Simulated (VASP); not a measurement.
# Si15PC16 (a cell with a defect) in VASP: notebook, part 2 of 2

VASP 6.6.1.

### 4 Single point, PBE

Input file INCAR:

```
SYSTEM = Si15PC16
ALGO = Normal
EDIFF = 1E-6
ENCUT = 520
GGA = PE
GGA_COMPAT = .FALSE.
ISIF = 2
ISMEAR = 0
LASPH = .TRUE.
LCHARG = .FALSE.
LREAL = Auto
LWAVE = .FALSE.
NBANDS = 86
NELECT = 130.0
NELM = 120
PREC = Accurate
SIGMA = 0.01
```

Input file KPOINTS:

```
Automatic mesh
0
Gamma
  1 1 1
  0.25 0.25 0.25
```

Input file POSCAR:

```
Si15PC16
1.0
    6.1879230256      0.0000000581      0.0000000000
   -3.0939615631      5.3588985078      0.0000000000
    0.0000000000      0.0000000000     10.1287833594
Si P C
15 1 16
Direct
    0.3350847170      0.1666782213      0.9374126457
    0.0021619016     -0.0070677780      0.6877893790
    0.0095166647      0.0072253465      0.1864353432
    0.3349364021      0.6657875188      0.9381132585
    0.1677835511      0.8365661472      0.4407568388
    0.0037194361      0.5034300491      0.6875098229
    0.0099457614      0.5091380386      0.1855674784
    0.8344112169      0.1651572618      0.9364196842
    0.6632312853      0.3305090387      0.4344860908
    0.5025474339     -0.0023158705      0.6877646691
    0.5059808894      0.0051298607      0.1867893424
    0.8323449621      0.6631841841      0.9365295803
    0.6642044738      0.8343257764      0.4354883911
    0.4953324387      0.4960378875      0.6850110253
    0.5105640784      0.5082201644      0.1844679518
    0.1287679891      0.3171444297      0.4293899637
    0.3361790895      0.1630972169      0.7503680732
    0.1813407526      0.3487939316      0.2472710210
   -0.0013172666     -0.0057977566      0.5048388428
    0.0012238207      0.0003818520      0.0000020709
    0.3369274787      0.6646952027      0.7509421208
    0.1749045964      0.8427339028      0.2509051019
   -0.0014059330      0.5077617754      0.5045709669
    0.0009904711      0.5000750942      0.0003119659
    0.8374195819      0.1634502694      0.7506481820
    0.6744164642      0.3397065217      0.2491407092
    0.5021707767     -0.0002792526      0.5017369608
    0.5012394739      0.0013657327      0.0005015739
    0.8302365593      0.6582147811      0.7511449938
    0.6762968178      0.8415342573      0.2492207393
    0.4781387072      0.4889274272      0.4959932125
    0.5023451059      0.5018999329     -0.0003154015
```

Potentials or basis: VASP PAW PBE potentials, release 64 (Si, P, C).

Launch:

```sh
> cat potpaw_PBE.64/Si/POTCAR potpaw_PBE.64/P/POTCAR potpaw_PBE.64/C/POTCAR > POTCAR
> mpirun -np 1 vasp_std > vasp.out
```

OUTCAR:

```text
SYSTEM = Si15PC16
   EDIFF = 1E-6
   ENCUT = 520
   GGA = PE
   ISIF = 2
   ISMEAR = 0
   LASPH = .TRUE.
   LREAL = Auto
   NELECT = 130.0
   NELM = 120
   PREC = Accurate

 ion  position               nearest neighbor table
   1  0.335  0.167  0.937-  28 1.89  17 1.89  20 1.90  32 1.90   3 3.07  12 3.07   4 3.09  11 3.09
                             8 3.09   8 3.09   2 3.09   4 3.10  15 3.10  10 3.11  14 3.11  12 3.11
   2  0.002  0.993  0.688-  19 1.85  17 1.90  29 1.91  25 1.91   6 3.03   5 3.04  12 3.08  10 3.08
                            14 3.08   1 3.09  14 3.11  10 3.11   8 3.11  13 3.13
   3  0.010  0.007  0.186-  22 1.88  20 1.89  30 1.90  18 1.93  16 2.98   1 3.07  11 3.08   7 3.08
[... 765 lines left out ...]
  in kB       -0.7323347     -2.0412468    127.2058938    -13.1470477    -21.5070432    -23.5787178
  external PRESSURE =      41.4774374 kB  Pullay stress =       0.0000000 kB

 VOLUME and BASIS-vectors are now :
 -----------------------------------------------------------------------------
  energy-cutoff  :      520.00
  volume of cell :      335.88
      direct lattice vectors                 reciprocal lattice vectors
     6.187923026  0.000000058  0.000000000     0.161605112  0.093302757  0.000000000
    -3.093961563  5.358898508  0.000000000    -0.000000002  0.186605511  0.000000000
     0.000000000  0.000000000 10.128783359     0.000000000  0.000000000  0.098728541

 POSITION                                       TOTAL-FORCE (eV/Angst)
 -----------------------------------------------------------------------------------
      1.55778      0.89321      9.49485        -0.121808      0.075748     -0.004463
     -3.05872      5.32102      6.96647        -0.011101      0.163272      0.182999
      0.03653      0.03872      1.88836        -0.218499      0.110159     -0.094620
      0.01264      3.56789      9.50195        -0.097796      0.101701      0.006254
     -1.55007      4.48307      4.46433         0.414595      0.010337     -0.410438
     -1.53458      2.69783      6.96364         0.257582     -0.427280      0.178834
[... 24 lines left out ...]
      1.44596      2.62011      5.02381         0.072262      0.064995      0.276505
      1.55561      2.68963     10.12559         0.184452     -0.158074     -0.175405
 -----------------------------------------------------------------------------------
    total drift:                               -0.061011     -0.006523     -0.000414

  FREE ENERGIE OF THE ION-ELECTRON SYSTEM (eV)
  ---------------------------------------------------
  free  energy   TOTEN  =      -232.5116853358 eV

  energy  without entropy=     -232.5116853358  energy(sigma->0) =     -232.51168534
```

OSZICAR:

```text
N       E                     dE             d eps       ncg     rms          rms(c)
DAV:   1     0.411710649811E+03    0.41171E+03   -0.60049E+04  1032   0.137E+03
DAV:   2    -0.218958417169E+03   -0.63067E+03   -0.60541E+03  1284   0.236E+02
DAV:   3    -0.258233766564E+03   -0.39275E+02   -0.38799E+02  1280   0.574E+01
DAV:   4    -0.259145129274E+03   -0.91136E+00   -0.90656E+00  1296   0.927E+00
DAV:   5    -0.259168398910E+03   -0.23270E-01   -0.23225E-01  1256   0.147E+00    0.344E+01
DAV:   6    -0.233090106087E+03    0.26078E+02   -0.88339E+01  1200   0.228E+01    0.160E+01
DAV:   7    -0.232646896559E+03    0.44321E+00   -0.75436E+00  1328   0.719E+00    0.662E+00
DAV:   8    -0.232526187235E+03    0.12071E+00   -0.53903E-01  1208   0.202E+00    0.257E+00
DAV:   9    -0.232510017274E+03    0.16170E-01   -0.95547E-02  1216   0.966E-01    0.560E-01
DAV:  10    -0.232511106310E+03   -0.10890E-02   -0.13505E-02  1216   0.331E-01    0.319E-01
DAV:  11    -0.232511573398E+03   -0.46709E-03   -0.18462E-03  1272   0.139E-01    0.104E-01
DAV:  12    -0.232511662435E+03   -0.89037E-04   -0.30265E-04  1352   0.617E-02    0.413E-02
DAV:  13    -0.232511683524E+03   -0.21089E-04   -0.12234E-04  1248   0.340E-02    0.181E-02
DAV:  14    -0.232511684833E+03   -0.13087E-05   -0.14115E-05  1288   0.129E-02    0.751E-03
DAV:  15    -0.232511685336E+03   -0.50271E-06   -0.34526E-06   912   0.639E-03
   1 F= -.23251169E+03 E0= -.23251169E+03  d E =-.333354E-21
```

stdout:

```text
POSCAR found type information on POSCAR SiP C
 POSCAR found :  3 types and      32 ions
 scaLAPACK will be used
 LDA part: xc-table for (Slater+PW92), standard interpolation
 POSCAR, INCAR and KPOINTS ok, starting setup
 FFT: planning ... GRIDC
 FFT: planning ... GRID_SOFT
 FFT: planning ... GRID
 WAVECAR not read
 entering main loop
 the old and the new charge density differ
 old charge density:   129.00000 new  130.00000
    0.344E+01
```

Wall time 5.4 min (1 thread of Intel Xeon 8481C, shared host); peak memory 0.47 GiB.

What came out:

| Quantity | Value |
| --- | --- |
| Free energy | -232.5117 eV |
| Largest force | 0.583 eV/Å |

Forces in eV/Å, atoms in the order of the input:
```
Si  -0.122  0.076 -0.004
Si  -0.011  0.163  0.183
Si  -0.218  0.110 -0.095
Si  -0.098  0.102  0.006
Si   0.415  0.010 -0.410
Si   0.258 -0.427  0.179
Si  -0.272  0.027  0.077
Si  -0.083  0.068  0.149
Si   0.119 -0.119 -0.018
Si   0.085  0.067 -0.059
Si   0.115  0.057 -0.019
Si  -0.092  0.201  0.202
Si  -0.003 -0.034 -0.269
Si   0.156 -0.275 -0.185
Si   0.045  0.171  0.050
P    0.082  0.108 -0.177
C   -0.211  0.069  0.011
C    0.132 -0.329  0.329
C   -0.182 -0.067  0.109
C    0.144 -0.080 -0.062
C   -0.325  0.090 -0.003
C    0.047 -0.157  0.184
C    0.042 -0.181 -0.123
C    0.125 -0.063 -0.161
C   -0.157  0.172 -0.125
C    0.127  0.045  0.065
C   -0.234  0.109  0.112
C    0.135 -0.118 -0.024
C   -0.279  0.292 -0.175
C    0.004  0.006  0.152
C    0.072  0.065  0.277
C    0.184 -0.158 -0.175
```

Caveat: the k points lie up to 0.59 Å⁻¹ apart; the cell carries a net charge on a neutralising background, which shifts energy and pressure; the cell is charged against a uniform background, so pressure and absolute levels hang on convention.
